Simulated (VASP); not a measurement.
**Which magnetic order does AlCr2C take?**

Is AlCr2C a ferromagnet or an antiferromagnet at this level? The start is a computed cell from the Materials Project.

Calculated with VASP 6.6.1; PBEsol, DFT+U (Cr d 2 eV), spin-polarised, from parallel moments; plane waves and PAW (Cr, Al, C), in the first sound run; inputs show where later runs differ.

This is a report of a sequence of runs, with most program output left out.

### 1. Set-up

It takes space group P6_3/mmc (No. 194, hexagonal). The conventional cell has a = 2.825 Å, b = 2.825 Å, c = 12.601 Å, α = 90.00°, β = 90.00°, γ = 120.00°. Nearest to Cr lie 3 C at 1.95 Å and 3 Al at 2.64 Å. Nearest to Al lie 6 Cr at 2.64 Å and 6 Al at 2.83 Å. C has 6 Cr at 1.95 Å nearest. Farther neighbours are not listed.

Structure file:

```cif
data_structure
_symmetry_space_group_name_H-M 'P6_3/mmc'
_symmetry_Int_Tables_number 194
_cell_length_a 2.8251
_cell_length_b 2.8251
_cell_length_c 12.6014
_cell_angle_alpha 90.000
_cell_angle_beta 90.000
_cell_angle_gamma 120.000
_cell_volume 87.10
loop_
_atom_site_label
_atom_site_type_symbol
_atom_site_symmetry_multiplicity
_atom_site_Wyckoff_symbol
_atom_site_fract_x
_atom_site_fract_y
_atom_site_fract_z
_atom_site_occupancy
Cr1 Cr 4 f 0.33333 0.66667 0.08506 1
Al1 Al 2 d 0.33333 0.66667 0.75000 1
C1 C 2 a 0.00000 0.00000 0.00000 1
```

### 2. Magnetic order, start order fm, signs ++++

Each run starts from other signs of the moments at the same geometry and cutoff; gentle mixing helps it keep them. Any wave vector in a name is a fraction of the reciprocal vectors of the first cell as typed.

The input, INCAR:

```
SYSTEM = AlCr2C
PREC = Normal
ENCUT = 480
EDIFF = 1E-06
NELM = 150
ISMEAR = 0
SIGMA = 0.05
LREAL = .FALSE.
ALGO = Normal
GGA = PS
NBANDS = 33
ISPIN = 2
MAGMOM = 3 3 3 3 0 0 0 0
LDAU = .TRUE.
LDAUTYPE = 2
LDAUL = 2 -1 -1
LDAUU = 2 0 0
LDAUJ = 0 0 0
LDAUPRINT = 1
LASPH = .TRUE.
LMAXMIX = 4
LORBIT = 11
LWAVE = .FALSE.
LCHARG = .TRUE.
AMIX = 0.2
BMIX = 1E-04
AMIX_MAG = 0.8
BMIX_MAG = 1E-04
```

The input, POSCAR:

```
AlCr2C
1.0
    2.8251010646      0.0000000000      0.0000000000
   -1.4125505323      2.4466092902      0.0000000000
    0.0000000000      0.0000000000     12.6013736800
Cr Al C
4 2 2
Direct
    0.3333333333      0.6666666667      0.0850588400
    0.6666666667      0.3333333333      0.5850588400
    0.6666666667      0.3333333333      0.9149411600
    0.3333333333      0.6666666667      0.4149411600
    0.3333333333      0.6666666667      0.7500000000
    0.6666666667      0.3333333333      0.2500000000
    0.0000000000      0.0000000000      0.0000000000
    0.0000000000      0.0000000000      0.5000000000
```

The input, KPOINTS:

```
Automatic mesh
0
Gamma
7 7 2
0 0 0
```

The projector-augmented-wave data sets are Cr, Al and C (PBE family, release 64).

Launch:

```console
$ mpirun -np 1 vasp_std
```

The job ended after 2.7 min (1 MPI rank of AMD EPYC 7R43, shared host; peak memory 0.16 GiB).

The magnetic state follows from one typed start and may not be the lowest. The k-mesh is coarse for a metal. A U on the itinerant d states of such a compound is hard to justify; it moves the bands at the Fermi level and favours large moments. The PAW data sets were made with PBE, which is usual practice but a small mismatch for other functionals. The data set Cr keeps the semicore shell frozen, which is cheaper and a little less accurate.

Numbers from this step:

```yaml
electronic_cycles: 31
electrons: 38
free_energy_toten: -60.3121 eV
energy_at_zero_smearing: -60.3066 eV
fermi_energy: 8.340 eV
moment_of_the_cell_from_the_last_line_of_the_log: 5.584 μB
metallic: yes
```

Spin moment in the PAW sphere by atom:

```
atom  spin moment in the PAW sphere (μB)
 Cr1                                1.54
 Cr2                                1.54
 Cr3                                1.54
 Cr4                                1.54
 Al5                               -0.06
 Al6                               -0.06
  C7                               -0.16
  C8                               -0.16
```

Force by atom:

```
atom  x (eV/Å)  y (eV/Å)  z (eV/Å)   size
 Cr1     0.000     0.000     0.795  0.795
 Cr2     0.000     0.000     0.795  0.795
 Cr3     0.000     0.000    -0.795  0.795
 Cr4     0.000     0.000    -0.795  0.795
 Al5     0.000     0.000     0.000  0.000
 Al6     0.000     0.000     0.000  0.000
  C7     0.000     0.000     0.000  0.000
  C8     0.000     0.000     0.000  0.000
```

Spin density in the ac plane at fractional y = 0.333, with atoms of Cr and Al within 0.2 Å of it.

Values in e/Å³, 24 rows by 15 columns, each cell a mean:
```
0.0 0.0 0.0 0.0 0.0 0.0 0.1 0.1 0.3 0.4 0.5 0.4 0.3 0.1 0.1
0.1 0.0 0.0 0.0 0.0 0.1 0.2 0.5 0.8 1.2 1.3 1.2 0.8 0.5 0.2
0.1 0.0 0.0 0.0 0.0 0.1 0.2 0.4 0.7 1.0 1.1 1.0 0.7 0.4 0.2
0.0 0.0 0.0 0.0 0.0 0.0 0.0 0.1 0.2 0.2 0.3 0.2 0.2 0.1 0.0
0.0 0.0 0.0 0.0 0.0 0.0 0.0 0.0 0.0 0.0 0.0 0.0 0.0 0.0 0.0
0.0 0.0 0.0 0.0 0.0 0.0 0.0 0.0 0.0 0.0 0.0 0.0 0.0 0.0 0.0
0.0 0.0 0.0 0.0 0.0 0.0 0.0 0.0 0.0 0.0 0.0 0.0 0.0 0.0 0.0
0.0 0.0 0.0 0.0 0.0 0.0 0.0 0.0 0.1 0.1 0.1 0.1 0.1 0.0 0.0
0.0 0.0 0.0 0.0 0.0 0.0 0.1 0.2 0.3 0.5 0.5 0.5 0.3 0.2 0.1
0.1 0.0 0.0 0.0 0.0 0.1 0.2 0.5 0.8 1.2 1.4 1.2 0.8 0.5 0.2
0.0 0.0 0.0 0.0 0.0 0.0 0.1 0.3 0.6 0.9 1.1 0.9 0.6 0.3 0.1
0.0 0.0 0.0 0.0 0.0 0.0 0.0 0.1 0.1 0.2 0.2 0.2 0.1 0.1 0.0
0.0 0.0 0.0 0.0 0.0 0.0 0.0 0.0 0.0 0.0 0.0 0.0 0.0 0.0 0.0
0.1 0.1 0.1 0.1 0.1 0.1 0.0 0.0 0.0 0.0 0.0 0.0 0.0 0.0 0.0
0.1 0.1 0.1 0.1 0.1 0.1 0.0 0.0 0.0 0.0 0.0 0.0 0.0 0.0 0.0
0.0 0.0 0.0 0.0 0.0 0.0 0.0 0.0 0.0 0.0 0.0 0.0 0.0 0.0 0.0
0.0 0.0 0.0 0.0 0.0 0.0 0.0 0.0 0.0 0.0 0.0 0.0 0.0 0.0 0.0
0.0 0.0 0.0 0.0 0.0 0.0 0.0 0.0 0.0 0.0 0.0 0.0 0.0 0.0 0.0
0.0 0.0 0.0 0.0 0.0 0.0 0.0 0.0 0.0 0.0 0.0 0.0 0.0 0.0 0.0
0.0 0.0 0.0 0.0 0.0 0.0 0.0 0.0 0.0 0.0 0.0 0.0 0.0 0.0 0.0
0.0 0.0 0.1 0.1 0.0 0.0 0.0 0.0 0.0 0.0 0.0 0.0 0.0 0.0 0.0
0.1 0.1 0.1 0.1 0.1 0.1 0.0 0.0 0.0 0.0 0.0 0.0 0.0 0.0 0.0
0.0 0.1 0.1 0.1 0.1 0.0 0.0 0.0 0.0 0.0 0.0 0.0 0.0 0.0 0.0
0.0 0.0 0.0 0.0 0.0 0.0 0.0 0.0 0.0 0.0 0.0 0.0 0.0 0.0 0.0
```
Columns run along a (2.8 Å), rows up along c (12.6 Å). Atoms in or near the plane, at fractional coordinates: Cr at (0.67, 0.59), Cr at (0.67, 0.91), Al at (0.67, 0.25).

Valence density in the ac plane at fractional y = 0.333, with atoms of Cr and Al within 0.2 Å of it. It is the smooth field of the valence electrons, not physical close to the nuclei.

Ten steps, logarithmic in the rise over the least value, from '_' (0.0 e/Å³) to '@' (3.3 e/Å³), each cell a mean:
```
++********++++****######****++
++++++++++++**##%%@@@@@@%%##**
============**##%%@@@@@@%%##**
==============++++******++++==
==============================
==--------====================
====----======================
==============================
============++++**######**++++
++========++**##@@@@@@@@@@##**
++++++++++++**##%%@@@@@@%%##**
************++++++++**++++++++
++********++++==============++
++********++========--========
==++++++++====================
==============================
==============================
============----::______::----
==============----::::::----==
==============================
==============================
++++++++++++==================
++********++++==============++
************++++==========++++
```
Columns run along a (2.8 Å), rows up along c (12.6 Å). Atoms in or near the plane, at fractional coordinates: Cr at (0.67, 0.59), Cr at (0.67, 0.91), Al at (0.67, 0.25).

The largest moment at the end is 1.54 μB, and the moments of the cell sum to 5.58 μB.

### 3. Magnetic order, start order AFM 1, signs +--+

This step: PBEsol, DFT+U (Cr d 2 eV), spin-polarised, from moments of both signs; plane waves and PAW (Cr, Al, C) (VASP 6.6.1).

INCAR: that of step 2 with these lines changed.

```diff
@@ -12,3 +12,3 @@
 ISPIN = 2
-MAGMOM = 3 3 3 3 0 0 0 0
+MAGMOM = 3 -3 -3 3 0 0 0 0
 LDAU = .TRUE.
```

POSCAR is that of step 2.

KPOINTS is that of step 2.

Launch:

```console
$ mpirun -np 1 vasp_std
```

The job ended after 1.9 min (1 MPI rank; peak memory 0.16 GiB).

Numbers from this step:

```yaml
electronic_cycles: 20
free_energy_toten: -60.4588 eV
energy_at_zero_smearing: -60.4555 eV
fermi_energy: 8.133 eV
```

Spin moment in the PAW sphere by atom:

```
atom  spin moment in the PAW sphere (μB)
 Cr1                                1.19
 Cr2                               -1.19
 Cr3                               -1.19
 Cr4                                1.19
 Al5                                0.04
 Al6                               -0.04
  C7                                0.00
  C8                                0.00
```

Force by atom:

```
atom  x (eV/Å)  y (eV/Å)  z (eV/Å)   size
 Cr1     0.000     0.000     0.278  0.278
 Cr2     0.000     0.000     0.278  0.278
 Cr3     0.000     0.000    -0.278  0.278
 Cr4     0.000     0.000    -0.278  0.278
 Al5     0.000     0.000     0.000  0.000
 Al6     0.000     0.000     0.000  0.000
  C7     0.000     0.000     0.000  0.000
  C8     0.000     0.000     0.000  0.000
```

Spin density in the ac plane at fractional y = 0.333, with atoms of Cr and Al within 0.2 Å of it.

Ten even steps from '_' (-1.1 e/Å³) to '@' (0.1 e/Å³), each cell a mean:
```
%%%%@@@@%%%%%%%%##++++++##%%%%
%%%%%%%%%%%%##**--..__..--**##
%%%%%%%%%%%%%%**==::..::==**%%
%%@@@@@@@@%%%%%%##******##%%%%
@@@@@@@@@@@@%%%%%%%%%%%%%%%%%%
@@@@@@@@@@@@@@@@@@@@@@@@@@@@@@
@@@@@@@@@@@@@@@@@@@@@@@@@@@@@@
%%@@@@@@@@%%%%%%%%%%%%%%%%%%%%
%%%%@@@@%%%%%%##**++==++**%%%%
%%%%%%%%%%%%##**--..__..--**##
%%%%%%%%%%%%%%**==::..::==**%%
%%@@@@@@@@%%%%%%%%######%%%%%%
@@@@@@@@@@@@@@@@%%%%%%%%%%@@@@
@@@@@@@@@@@@@@@@@@@@@@@@@@@@@@
@@@@@@@@@@@@@@@@@@@@@@@@@@@@@@
@@@@@@@@@@@@@@@@%%%%%%%%%%@@@@
@@@@@@@@@@@@@@@@%%%%%%%%%%@@@@
%%%%%%%%%%%%%%%%@@@@@@@@@@%%%%
%%%%%%%%%%%%%%%%@@@@@@@@@@%%%%
@@@@@@@@@@@@@@@@%%%%%%%%%%@@@@
@@@@@@@@@@@@@@@@%%%%%%%%%%@@@@
@@@@@@@@@@@@@@@@@@@@@@@@@@@@@@
@@@@@@@@@@@@@@@@@@@@@@@@@@@@@@
@@@@@@@@@@@@@@%%%%%%%%%%%%%%@@
```
Columns run along a (2.8 Å), rows up along c (12.6 Å). Atoms in or near the plane, at fractional coordinates: Cr at (0.67, 0.59), Cr at (0.67, 0.91), Al at (0.67, 0.25).

Valence density in the ac plane at fractional y = 0.333, with atoms of Cr and Al within 0.2 Å of it. It is the smooth field of the valence electrons, not physical close to the nuclei.

Ten steps, logarithmic in the rise over the least value, from '_' (0.0 e/Å³) to '@' (3.2 e/Å³), each cell a mean:
```
++********++++****######****++
++++++++++++**##%%@@@@@@%%##**
============**##%%@@@@@@%%##**
==============++++******++++==
==============================
==--------====================
====----======================
==============================
============++++**######**++++
++========++**##@@@@@@@@@@##**
++++++++++++**##%%@@@@@@%%##**
************++++++++**++++++++
++********++++==============++
++********++========--========
==++++++++====================
==============================
====================--========
============----::______::----
==============----::::::----==
==============================
==============================
++++++++++++==================
++********++++======--======++
************++++==========++++
```
Columns run along a (2.8 Å), rows up along c (12.6 Å). Atoms in or near the plane, at fractional coordinates: Cr at (0.67, 0.59), Cr at (0.67, 0.91), Al at (0.67, 0.25).

The largest moment at the end is 1.19 μB, and the moments of the cell sum to 0.00 μB.

### 4. Magnetic order, start order AFM 2, signs +-+-

INCAR: that of step 3 with these lines changed.

```diff
@@ -12,3 +12,3 @@
 ISPIN = 2
-MAGMOM = 3 -3 -3 3 0 0 0 0
+MAGMOM = 3 -3 3 -3 0 0 0 0
 LDAU = .TRUE.
@@ -23,3 +23,3 @@
 LWAVE = .FALSE.
-LCHARG = .TRUE.
+LCHARG = .FALSE.
 AMIX = 0.2
```

POSCAR is that of step 3.

KPOINTS is that of step 3.

Launch:

```console
$ mpirun -np 1 vasp_std
```

Wall time 3.6 min (1 MPI rank); peak memory 0.17 GiB.

The largest moment at the end is 1.17 μB, and the moments of the cell sum to 0.00 μB.

### 5. Magnetic order, start order AFM 3, signs ++--

INCAR: that of step 4 with these lines changed.

```diff
@@ -12,3 +12,3 @@
 ISPIN = 2
-MAGMOM = 3 -3 3 -3 0 0 0 0
+MAGMOM = 3 3 -3 -3 0 0 0 0
 LDAU = .TRUE.
```

POSCAR is that of step 4.

KPOINTS is that of step 4.

Launch:

```console
$ mpirun -np 1 vasp_std
```

Run time: 2.4 min. Hardware: 1 MPI rank; peak memory 0.16 GiB.

The largest moment at the end is 0.73 μB, and the moments of the cell sum to 0.00 μB.

### 6. Side by side

Times are for 1 MPI rank of AMD EPYC 7R43, shared host. Results by setting:

```
no.  start order  energy at zero smearing less the lowest (eV)  moment of the cell, from the last line of the log (μB)     time  memory (GiB)
  1           fm                                        0.1490                                                   5.584  2.7 min          0.16
  2        afm 1                                             0                                                       0  1.9 min          0.16
  3        afm 2                                        0.4031                                                       0  3.6 min          0.17
  4        afm 3                                        0.1352                                                       0  2.4 min          0.16
```

### 7. No spin polarisation

This step: PBEsol, DFT+U (Cr d 2 eV), no spin polarisation; plane waves and PAW (Cr, Al, C) (VASP 6.6.1).

A run without spin shows what magnetism as such gains.

INCAR: that of step 5 with these lines changed.

```diff
@@ -10,5 +10,3 @@
 GGA = PS
-NBANDS = 33
-ISPIN = 2
-MAGMOM = 3 3 -3 -3 0 0 0 0
+NBANDS = 27
 LDAU = .TRUE.
```

POSCAR is that of step 5.

KPOINTS is that of step 5.

Launch:

```console
$ mpirun -np 1 vasp_std
```

It took 48 s on 1 MPI rank; peak memory 0.13 GiB.

This run has no spin polarisation, although Cr can carry a moment. A U on the itinerant d states of such a compound is hard to justify; it moves the bands at the Fermi level.

Numbers from this step:

| Quantity | Value |
| --- | --- |
| electronic cycles | 19 |
| free energy (TOTEN) | -60.2842 eV |
| energy at zero smearing | -60.2780 eV |
| Fermi energy | 8.390 eV |

Force by atom:

```
atom  x (eV/Å)  y (eV/Å)  z (eV/Å)    size
 Cr1    0.0000    0.0000   -0.0704  0.0704
 Cr2    0.0000    0.0000   -0.0704  0.0704
 Cr3    0.0000    0.0000    0.0704  0.0704
 Cr4    0.0000    0.0000    0.0704  0.0704
 Al5    0.0000    0.0000    0.0000  0.0000
 Al6    0.0000    0.0000    0.0000  0.0000
  C7    0.0000    0.0000    0.0000  0.0000
  C8    0.0000    0.0000    0.0000  0.0000
```

Energy at zero smearing: -60.27799 eV.

### 8. Summary

This step: collinear magnetic orders, PBEsol, DFT+U (Cr d 2 eV); plane waves and PAW (VASP 6.6.1).

Derived from the runs above.

Numbers from this step:

- mean moment in the lowest run: 1.193 μB

Orders, by row:

```
order  signs  energy above the lowest (meV/magnetic atom)  total moment (μB)  mean moment on carriers (μB)  gap on the mesh (eV)  signs at the end, of the atoms given a moment
   fm   ++++                                        37.25              5.584                         1.538                     0                                           ++++
afm 1   +--+                                            0                  0                         1.193                     0                                           +--+
afm 2   +-+-                                        100.8                  0                         1.167                     0                                           +-+-
afm 3   ++--                                         33.8                  0                         0.729                     0                                           ++--
   nm                                               44.39                  0                             0                     0                                              -
```

### 9. Magnetic order, other settings, mode wide, sound yes

This step: PBEsol, DFT+U (Cr d 2 eV), spin-polarised, from parallel moments; plane waves and PAW (Cr, Al, C) (VASP 6.6.1).

The run is repeated with some settings moved, to see what they change.

The input, INCAR:

```
SYSTEM = AlCr2C
PREC = Normal
ENCUT = 480
EDIFF = 1E-05
NELM = 120
ISMEAR = 0
SIGMA = 0.05
LREAL = .FALSE.
ALGO = Normal
GGA = PS
NBANDS = 38
ISPIN = 2
MAGMOM = 3 3 3 3 0 0 0 0
LDAU = .TRUE.
LDAUTYPE = 2
LDAUL = 2 -1 -1
LDAUU = 2 0 0
LDAUJ = 0 0 0
LDAUPRINT = 1
LASPH = .TRUE.
LMAXMIX = 4
LORBIT = 11
LWAVE = .FALSE.
LCHARG = .FALSE.
```

POSCAR is that of step 7.

KPOINTS is that of step 7.

Launch:

```console
$ mpirun -np 1 vasp_std
```

Wall time 4.1 min (1 MPI rank); peak memory 0.17 GiB.

This step gave:

```yaml
electronic_cycles: 40
free_energy_toten: -60.3111 eV
energy_at_zero_smearing: -60.3066 eV
fermi_energy: 8.290 eV
moment_of_the_cell_from_the_last_line_of_the_log: 6.469 μB
```

Spin moment in the PAW sphere by atom:

```
atom  spin moment in the PAW sphere (μB)
 Cr1                                1.77
 Cr2                                1.77
 Cr3                                1.77
 Cr4                                1.77
 Al5                               -0.06
 Al6                               -0.06
  C7                               -0.18
  C8                               -0.18
```

Force by atom:

```
atom  x (eV/Å)  y (eV/Å)  z (eV/Å)   size
 Cr1     0.000     0.000     0.954  0.954
 Cr2     0.000     0.000     0.954  0.954
 Cr3     0.000     0.000    -0.954  0.954
 Cr4     0.000     0.000    -0.954  0.954
 Al5     0.000     0.000     0.000  0.000
 Al6     0.000     0.000     0.000  0.000
  C7     0.000     0.000     0.000  0.000
  C8     0.000     0.000     0.000  0.000
```

The settings drawn for this run equal those of the run that it repeats.

Against the run that it repeats, EDIFF, NBANDS and AMIX also differ.

Side by side:

```
                                              quantity  this run  the run it repeats  difference
                          energy at zero smearing (eV)   -60.307             -60.307     -6.9e-5
                              free energy (TOTEN) (eV)   -60.311             -60.312     0.00100
                                     Fermi energy (eV)    8.2905              8.3396     -0.0491
moment of the cell, from the last line of the log (μB)    6.4688              5.5837       0.885
                                     electronic cycles        40                  31           9
```

The two runs differ clearly in the moment of the cell, from the last line of the log: 6.47 μB against 5.58 μB.

The energy stays within 0.1 meV an atom.

### 10. Outcome

```json
{"mean moment in the lowest run": "1.19 μB"}
```

What this shows: The lowest run started as afm 1 and holds 1.19 μB on average over the atoms that were given a moment; the next state, from afm 3, lies 33.8 meV a magnetic atom higher. The runs hold very different moments, so the differences mix spin states with orders. It ends with the signs +--+ and a net moment of 0.00 μB a cell: opposed moments that cancel. The cell was not relaxed for each state; their pressures run from 0.7 to 7.7 GPa, which can move the order. On this k mesh the moments and energy differences of a metal are not converged, and no denser mesh was tried, so the order found is tentative. Only these collinear orders were tried, and their comparison leaves spin-orbit coupling out.

[Lines on the potential files, build, host, timing and source positions are cut from VASP's logs without a mark.]

[Logs are printed without paths, hosts, clocks, repeated set-up lines and the standing remarks that a program may print on its own settings, such as how far it seeks lower states.]

[Hosts, paths, dates, database ids (printed as entryN), source tags and the programs' standing remarks are cut or masked in the printed files.]

[Runs that stopped without an error message from VASP are left out.]

[In band tables of VASP the shares of atoms and orbitals are scaled to a sum of 1 inside the atoms' spheres.]
